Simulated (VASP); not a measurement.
# NaLi3 (I4/mmm) in VASP: a series of runs

NaLi3 is run at these levels: PBEsol; tasks: single point.

All numbers are computed with VASP 6.6.1; they aren't measurements. Logs are shortened: lines on timing, memory, paths and dates and some standing lists are left out, and cuts for length are marked.

## Step 1: The cell of the first run

Symmetry: I4/mmm, No. 139, tetragonal system. Conventional cell: a = 4.724 Å, b = 4.724 Å, c = 9.341 Å, α = 90.00°, β = 90.00°, γ = 90.00°. Na (site symmetry 4/mmm) has 12 Li at 3.32 to 3.34 Å within 4.4 Å. Within 4.4 Å of Li (site symmetry -4m2) lie 4 Na at 3.32 Å and 8 Li at 3.32 to 3.34 Å. Li (site symmetry 4/mmm) has 8 Li at 3.32 Å and 4 Na at 3.34 Å within 4.4 Å.

## Step 2: Single point, PBEsol (strained)

The input, INCAR:

```
PREC = Accurate
ENCUT = 520
EDIFF = 1E-7
ISMEAR = 0
SIGMA = 0.1
LREAL = F
LASPH = T
NELM = 100
ALGO = Normal
ISIF = 2
LWAVE = F
LCHARG = F
GGA = PS
NBANDS = 16
```

The input, KPOINTS:

```
Automatic mesh
0
Gamma
  12 12 12
```

The input, POSCAR:

```
NaLi3
1.0
   -2.3618250558      2.3618250558      4.6707479474
    2.3618250558     -2.3618250558      4.6707479474
    2.3618250558      2.3618250558     -4.6707479474
Na Li
1 3
Direct
    0.0000000000      0.0000000000      0.0000000000
    0.7500000000      0.2500000000      0.5000000000
    0.2500000000      0.7500000000      0.5000000000
    0.5000000000      0.5000000000      0.0000000000
```

Potentials or basis: VASP PAW PBE potentials, release 64 (Na_pv, Li_sv).

The run is started by

```bash
cat potpaw_PBE.64/Na_pv/POTCAR potpaw_PBE.64/Li_sv/POTCAR > POTCAR
mpirun -np 1 vasp_std > vasp.out
```

OUTCAR:

```text
PREC = Accurate
   ENCUT = 520
   EDIFF = 1E-7
   ISMEAR = 0
   LREAL = F
   LASPH = T
   NELM = 100
   ISIF = 2
   GGA = PS

 ion  position               nearest neighbor table
   1  0.000  0.000  0.000-
   2  0.750  0.250  0.500-
   3  0.250  0.750  0.500-
   4  0.500  0.500  0.000-

  LATTYP: Found a body centered tetragonal cell.
 ALAT       =     4.7236501116
 C/A-ratio  =     1.9776011504

  Lattice vectors:

 A1 = (  -2.3618250558,   2.3618250558,   4.6707479474)
 A2 = (   2.3618250558,  -2.3618250558,   4.6707479474)
 A3 = (   2.3618250558,   2.3618250558,  -4.6707479474)

Analysis of symmetry for initial positions (statically):
=====================================================================
 Subroutine PRICEL returns:
 Original cell was already a primitive cell.

 Routine SETGRP: Setting up the symmetry group for a
 body centered tetragonal supercell.

 Subroutine GETGRP returns: Found 16 space group operations
 (whereof 16 operations were pure point group operations)
 out of a pool of 16 trial point group operations.

The static configuration has the point symmetry D_4h.

Analysis of symmetry for dynamics (positions and initial velocities):
=====================================================================
 Subroutine PRICEL returns:
 Original cell was already a primitive cell.

 Routine SETGRP: Setting up the symmetry group for a
 body centered tetragonal supercell.

 Subroutine GETGRP returns: Found 16 space group operations
 (whereof 16 operations were pure point group operations)
 out of a pool of 16 trial point group operations.

The dynamic configuration has the point symmetry D_4h.

 Subroutine INISYM returns: Found 16 space group operations
 (whereof 16 operations are pure point group operations),
 and found     1 'primitive' translations

----------------------------------------------------------------------------------------

                                     Primitive cell

  volume of cell :     104.2178

  direct lattice vectors                    reciprocal lattice vectors
    -2.361825056  2.361825056  4.670747947     0.000000000  0.211700693  0.107049236
     2.361825056 -2.361825056  4.670747947     0.211700693  0.000000000  0.107049236
     2.361825056  2.361825056 -4.670747947     0.211700693  0.211700693  0.000000000

  length of vectors
     5.742153044  5.742153044  5.742153044     0.237227153  0.237227153  0.299389991

  position of ions in fractional coordinates (direct lattice)
     0.000000000  0.000000000  0.000000000
     0.750000000  0.250000000  0.500000000
     0.250000000  0.750000000  0.500000000
     0.500000000  0.500000000  0.000000000

  ion indices of the primitive-cell ions
   primitive index   ion index
                 1           1
                 2           2
                 3           3
                 4           4

----------------------------------------------------------------------------------------

 KPOINTS: Automatic mesh

Automatic generation of k-mesh.
 Grid dimensions read from file:
 generate k-points for:   12   12   12

 Generating k-lattice:

  Cartesian coordinates                     Fractional coordinates (reciprocal lattice)
     0.000000000  0.017641724  0.008920770     0.083333333  0.000000000  0.000000000
     0.017641724  0.000000000  0.008920770     0.000000000  0.083333333  0.000000000
     0.017641724  0.017641724  0.000000000     0.000000000  0.000000000  0.083333333

  Length of vectors
     0.019768929  0.019768929  0.024949166

  Shift w.r.t. Gamma in fractional coordinates (k-lattice)
     0.000000000  0.000000000  0.000000000

 Subroutine IBZKPT returns following result:
 ===========================================

 Found    163 irreducible k-points:

 Following reciprocal coordinates:
            Coordinates               Weight
  0.000000  0.000000  0.000000      1.000000
  0.083333 -0.000000  0.000000      8.000000
  0.166667 -0.000000  0.000000      8.000000
  0.250000 -0.000000  0.000000      8.000000
  0.333333  0.000000  0.000000      8.000000
  0.416667 -0.000000  0.000000      8.000000
[... 16 lines left out ...]
  0.500000  0.166667  0.000000     16.000000
 -0.416667  0.166667 -0.000000     16.000000
 [... further k-points ...]
   k-points           NKPTS =    163   k-points in BZ     NKDIM =    163   number of bands    NBANDS=     16
   number of dos      NEDOS =    301   number of ions     NIONS =      4
   total plane-waves  NPLWV = 110592
   dimension x,y,z NGX =    48 NGY =   48 NGZ =   48
   dimension x,y,z NGXF=    96 NGYF=   96 NGZF=   96
   ions per type =               1   3
   NGX,Y,Z   is equivalent  to a cutoff of  13.90, 13.90, 13.90 a.u.
   NGXF,Y,Z  is equivalent  to a cutoff of  27.79, 27.79, 27.79 a.u.
 SYSTEM =  unknown system
   PREC   = accura    normal or accurate (medium, high low for compatibility)
   ISTART =      0    job   : 0-new  1-cont  2-samecut
   ICHARG =      2    charge: 1-file 2-atom 10-const
   ISPIN  =      1    spin polarized calculation?
   LNONCOLLINEAR =      F non collinear calculations
   LSORBIT =      F    spin-orbit coupling
   LASPH  =      T    aspherical Exc in radial PAW
   ENCUT  =  520.0 eV  38.22 Ry    6.18 a.u.  10.68 10.68 10.68*2*pi/ulx,y,z
   NELM   =    100;   NELMIN=  2; NELMDL= -5     # of ELM steps
   EDIFF  = 0.1E-06   stopping-criterion for ELM
   LREAL  =      F    real-space projection
   EDIFFG = 0.1E-05   stopping-criterion for IOM
   NSW    =      0    number of steps for IOM
   IBRION =     -1    ionic relax: 0-MD 1-quasi-New 2-CG
   NFREE  =      0    steps in history (QN), initial steepest desc. (CG)
   ISIF   =      2    stress and relaxation
   ISYM   =      2    0-nonsym 1-usesym 2-fastsym
   POTIM  = 0.5000    time-step for ionic-motion
   TEBEG  =    0.0;   TEEND  =   0.0 temperature during run
   PSTRESS=    0.0 pullay stress
   NELECT =      16.0000    total number of electrons
   NUPDOWN=      -1.0000    fix difference up-down
   EMIN   =  10.00;   EMAX   =-10.00  energy-range for DOS
   EFERMI =   0.00;   METHOD = LEGACY
   ISMEAR =     0;   SIGMA  =   0.10  broadening in eV -4-tet -1-fermi 0-gaus
   EFERMI_NEDOS =   21; number of points for ismear=-14 and -15
   IALGO  =     38    algorithm
   IMIX   =      4    mixing-type and parameters
     AMIX     =   0.40;   BMIX     =  1.00
     AMIX_MAG =   1.60;   BMIX_MAG =  1.00
  volume/ion in A,a.u.               =      26.05       175.82
  Fermi-wavevector in a.u.,A,eV,Ry     =   0.876599  1.656532 10.455063  0.768425
  Thomas-Fermi vector in A             =   1.996431
   LORBIT       =      0    0 simple, 1 ext, 2 COOP (PROOUT), +10 PAW based schemes
   GGA     = PS    functional components
   LHFCALC =     F    Hartree Fock is set to
   AEXX    =    0.0000 exact exchange contribution
   IVDW    =     0    specifies the selected vdW correction
   LEPSILON=     F    determine dielectric tensor
   LRPA    =     F    only Hartree local field effects (RPA)
 non-spin polarized calculation
 Gauss-broadening in eV      SIGMA  =   0.10
  energy-cutoff  :      520.00
  volume of cell :      104.22
 maximum number of plane-waves:      2835
 NGX is ok and might be reduce to    48
   NGX = 21   NGY = 21   NGZ = 21

 number of electron      16.0000008 magnetization

 Free energy of the ion-electron system (eV)
  ---------------------------------------------------
  ext. energy  EPLUGINS =         0.00000000
  ---------------------------------------------------
  free energy    TOTEN  =        -7.11680080 eV

  energy without entropy =       -7.10697804  energy(sigma->0) =       -7.11188942

 E-fermi :   0.3556     XC(G=0):  -6.7061

 val. band max:        0.3538920285   @ k =  -0.2500   0.2500   0.1667
 cond. band min:       0.3567522460   @ k =   0.3333   0.3333   0.1667
 fundamental gap:      0.0028602175
 Fermi energy:         0.3555604247

 k-point     1 :       0.0000    0.0000    0.0000
  band No.  band energies     occupation
      1     -46.0692      2.00000
      2     -46.0643      2.00000
      3     -46.0483      2.00000
      4     -23.9093      2.00000
      5     -23.9093      2.00000
      6     -23.9055      2.00000
[... 8 lines left out ...]
     15       4.5614      0.00000
     16       7.0632      0.00000

 k-point     2 :       0.0833   -0.0000    0.0000
  band No.  band energies     occupation
      1     -46.0691      2.00000
      2     -46.0644      2.00000
      3     -46.0484      2.00000
      4     -23.9094      2.00000
      5     -23.9093      2.00000
      6     -23.9055      2.00000
[... 8 lines left out ...]
     15       4.9033      0.00000
     16       7.0446      0.00000

 k-point     3 :       0.1667   -0.0000    0.0000
  band No.  band energies     occupation
      1     -46.0688      2.00000
      2     -46.0646      2.00000
      3     -46.0485      2.00000
      4     -23.9097      2.00000
      5     -23.9093      2.00000
      6     -23.9055      2.00000
[... 8 lines left out ...]
     15       5.4709      0.00000
     16       6.4940      0.00000

 k-point     4 :       0.2500   -0.0000    0.0000
  band No.  band energies     occupation
      1     -46.0683      2.00000
      2     -46.0649      2.00000
      3     -46.0485      2.00000
      4     -23.9101      2.00000
      5     -23.9093      2.00000
      6     -23.9055      2.00000
[... 8 lines left out ...]
     15       5.8481      0.00000
     16       6.1326      0.00000

 k-point     5 :       0.3333    0.0000    0.0000
  band No.  band energies     occupation
      1     -46.0677      2.00000
      2     -46.0654      2.00000
      3     -46.0486      2.00000
      4     -23.9105      2.00000
      5     -23.9093      2.00000
      6     -23.9055      2.00000
[... 8 lines left out ...]
     15       5.7605      0.00000
     16       6.8226      0.00000

 k-point     6 :       0.4167   -0.0000    0.0000
  band No.  band energies     occupation
      1     -46.0671      2.00000
      2     -46.0659      2.00000
      3     -46.0487      2.00000
      4     -23.9108      2.00000
      5     -23.9092      2.00000
      6     -23.9055      2.00000
[... 8 lines left out ...]
     15       6.2884      0.00000
     16       7.4389      0.00000

 k-point     7 :       0.5000   -0.0000    0.0000
  band No.  band energies     occupation
      1     -46.0666      2.00000
      2     -46.0664      2.00000
      3     -46.0487      2.00000
      4     -23.9109      2.00000
      5     -23.9092      2.00000
      6     -23.9055      2.00000
[... 8 lines left out ...]
     15       6.7015      0.00000
     16       7.9123      0.00000

 k-point     8 :       0.0833    0.0833    0.0000
  band No.  band energies     occupation
      1     -46.0690      2.00000
      2     -46.0644      2.00000
      3     -46.0484      2.00000
      4     -23.9094      2.00000
      5     -23.9094      2.00000
      6     -23.9055      2.00000
[... 8 lines left out ...]
     15       5.1997      0.00000
     16       6.8534      0.00000

 k-point     9 :       0.1667    0.0833    0.0000
  band No.  band energies     occupation
      1     -46.0687      2.00000
      2     -46.0647      2.00000
      3     -46.0485      2.00000
      4     -23.9097      2.00000
      5     -23.9094      2.00000
      6     -23.9055      2.00000
[... 8 lines left out ...]
     15       5.7878      0.00000
     16       6.3043      0.00000
[... 172 lines left out ...]
 k-point    19 :       0.1667    0.1667    0.0000
  band No.  band energies     occupation
      1     -46.0684      2.00000
      2     -46.0648      2.00000
      3     -46.0486      2.00000
      4     -23.9097      2.00000
      5     -23.9097      2.00000
      6     -23.9055      2.00000
[... 8 lines left out ...]
     15       6.2128      0.00000
     16       6.3469      0.00000

 k-point    20 :       0.2500    0.1667    0.0000
  band No.  band energies     occupation
      1     -46.0680      2.00000
      2     -46.0651      2.00000
      3     -46.0486      2.00000
      4     -23.9101      2.00000
      5     -23.9097      2.00000
      6     -23.9055      2.00000
[... 8 lines left out ...]
     15       6.7127      0.00000
     16       7.1042      0.00000

 k-point    21 :       0.3333    0.1667    0.0000
  band No.  band energies     occupation
      1     -46.0675      2.00000
      2     -46.0655      2.00000
      3     -46.0487      2.00000
      4     -23.9105      2.00000
      5     -23.9097      2.00000
      6     -23.9055      2.00000
[... 8 lines left out ...]
     15       7.1155      0.00000
     16       7.2086      0.00000

 k-point    22 :       0.4167    0.1667    0.0000
  band No.  band energies     occupation
      1     -46.0670      2.00000
      2     -46.0660      2.00000
      3     -46.0487      2.00000
      4     -23.9108      2.00000
      5     -23.9096      2.00000
      6     -23.9055      2.00000
[... 8 lines left out ...]
     15       6.6336      0.00000
     16       7.4260      0.00000

 k-point    23 :       0.5000    0.1667    0.0000
  band No.  band energies     occupation
      1     -46.0666      2.00000
      2     -46.0664      2.00000
      3     -46.0487      2.00000
      4     -23.9109      2.00000
      5     -23.9096      2.00000
      6     -23.9055      2.00000
[... 8 lines left out ...]
     15       6.6916      0.00000
     16       7.3849      0.00000

 k-point    24 :      -0.4167    0.1667   -0.0000
  band No.  band energies     occupation
      1     -46.0671      2.00000
      2     -46.0659      2.00000
      3     -46.0487      2.00000
      4     -23.9108      2.00000
      5     -23.9096      2.00000
      6     -23.9055      2.00000
[... 8 lines left out ...]
     15       7.2472      0.00000
     16       7.5466      0.00000

 [... further k-points ...]
[... 5 lines left out ...]
  --------------------------------------------------------------------------------------
  -------------------------------------------------------------------------------------
  Total       -0.5348966     -0.5348966     -0.4801456      0.0000000      0.0000000      0.0000000
  in kB       -8.2231565     -8.2231565     -7.3814504      0.0000000      0.0000000      0.0000000
  external PRESSURE =      -7.9425878 kB  Pullay stress =       0.0000000 kB

 VOLUME and BASIS-vectors are now :
 -----------------------------------------------------------------------------
  energy-cutoff  :      520.00
  volume of cell :      104.22
      direct lattice vectors                 reciprocal lattice vectors
    -2.361825056  2.361825056  4.670747947     0.000000000  0.211700693  0.107049236
     2.361825056 -2.361825056  4.670747947     0.211700693  0.000000000  0.107049236
     2.361825056  2.361825056 -4.670747947     0.211700693  0.211700693  0.000000000

 POSITION                                       TOTAL-FORCE (eV/Angst)
 -----------------------------------------------------------------------------------
      0.00000      0.00000      0.00000        -0.000000     -0.000000     -0.000000
      0.00000      2.36183      2.33537        -0.000000      0.000000     -0.000000
      2.36183      0.00000      2.33537         0.000000     -0.000000      0.000000
      0.00000      0.00000      4.67075        -0.000000     -0.000000     -0.000000
 -----------------------------------------------------------------------------------
    total drift:                                0.000000     -0.000000      0.000000

  FREE ENERGIE OF THE ION-ELECTRON SYSTEM (eV)
  ---------------------------------------------------
  free  energy   TOTEN  =        -7.1168007972 eV

  energy  without entropy=       -7.1069780352  energy(sigma->0) =       -7.11188942
```

It took 3 min on 1 thread of Intel Xeon 6975P-C (Granite Rapids), shared host; peak memory 0.44 GiB.

Results:

```
Free energy            : -7.1168 eV
Band gap on the k mesh : zero (band 8 reaches 1.96 eV, above the bottom of band 9 at -0.55 eV)
```

Levels at points of the mesh, in eV from the Fermi level:
```csv
k point,band 6,band 7,band 8,band 9,band 10,band 11
"(0.00, 0.00, 0.00)",-24.26,-3.41,1.56,2.77,2.77,3.39
"(0.50, 0.00, 0.00)",-24.26,-1.71,-1.52,0.95,1.46,3.11
"(0.50, 0.50, 0.00)",-24.26,-0.71,-0.44,0.11,0.25,1.95
"(0.50, 0.50, 0.50)",-24.26,-2.05,-1.84,1.46,1.46,3.44
```

Caveat: the cell differs from its parent crystal (strained); the cutoff is under 1.25 times the usual one of these potentials, so pressure, stress and relaxed cells hold a basis-set (Pulay) error; the PAW data sets were made with another functional, which shifts forces and pressure a little.

## Step 3: Single point, PBEsol (strained)

The input, INCAR:

```
  PREC = Accurate
  ENCUT = 520
  EDIFF = 1E-6
  ISMEAR = 0
  SIGMA = 0.1
  LREAL = F
  LASPH = T
  NELM = 100
  ALGO = Normal
  ISIF = 2
  LWAVE = F
  LCHARG = F
  GGA = PS
  NBANDS = 16
```

The input, KPOINTS:

```
regular mesh
0
Gamma
  12 12 12
```

The input, POSCAR:

```
NaLi3
1.0
   -2.1977251564      2.1977251564      4.6899913211
    2.1977251564     -2.1977251564      4.6899913211
    2.1977251564      2.1977251564     -4.6899913211
Na Li
1 3
Direct
    0.0000000000      0.0000000000      0.0000000000
    0.7500000000      0.2500000000      0.5000000000
    0.2500000000      0.7500000000      0.5000000000
    0.5000000000      0.5000000000      0.0000000000
```

Potentials or basis: VASP PAW PBE potentials, release 64 (Na_pv, Li_sv).

The run is started by

```bash
cat potpaw_PBE.64/Na_pv/POTCAR potpaw_PBE.64/Li_sv/POTCAR > POTCAR
mpirun -np 1 vasp_std > vasp.out
```

It took 2.5 min on 1 thread of Intel Xeon 6975P-C (Granite Rapids), shared host; peak memory 0.38 GiB.

Results (log left out):

| Item | Value |
| --- | --- |
| Free energy | -7.1158 eV |
| Band gap on the k mesh | zero (band 8 reaches 2.07 eV, above the bottom of band 9 at -0.29 eV) |

Levels at points of the mesh, in eV from the Fermi level:
| k point | band 6 | band 7 | band 8 | band 9 | band 10 | band 11 |
| --- | --- | --- | --- | --- | --- | --- |
| (0.00, 0.00, 0.00) | -24.19 | -3.67 | 1.07 | 3.10 | 3.10 | 3.46 |
| (0.50, 0.00, 0.00) | -24.19 | -1.82 | -1.57 | 0.76 | 1.35 | 3.67 |
| (0.50, 0.50, 0.00) | -24.19 | -0.65 | -0.30 | 0.03 | 0.22 | 2.27 |
| (0.50, 0.50, 0.50) | -24.19 | -2.38 | -2.12 | 1.86 | 1.86 | 4.07 |

Caveat: the cell differs from its parent crystal (strained); the cutoff is under 1.25 times the usual one of these potentials, so pressure, stress and relaxed cells hold a basis-set (Pulay) error; the PAW data sets were made with another functional, which shifts forces and pressure a little.
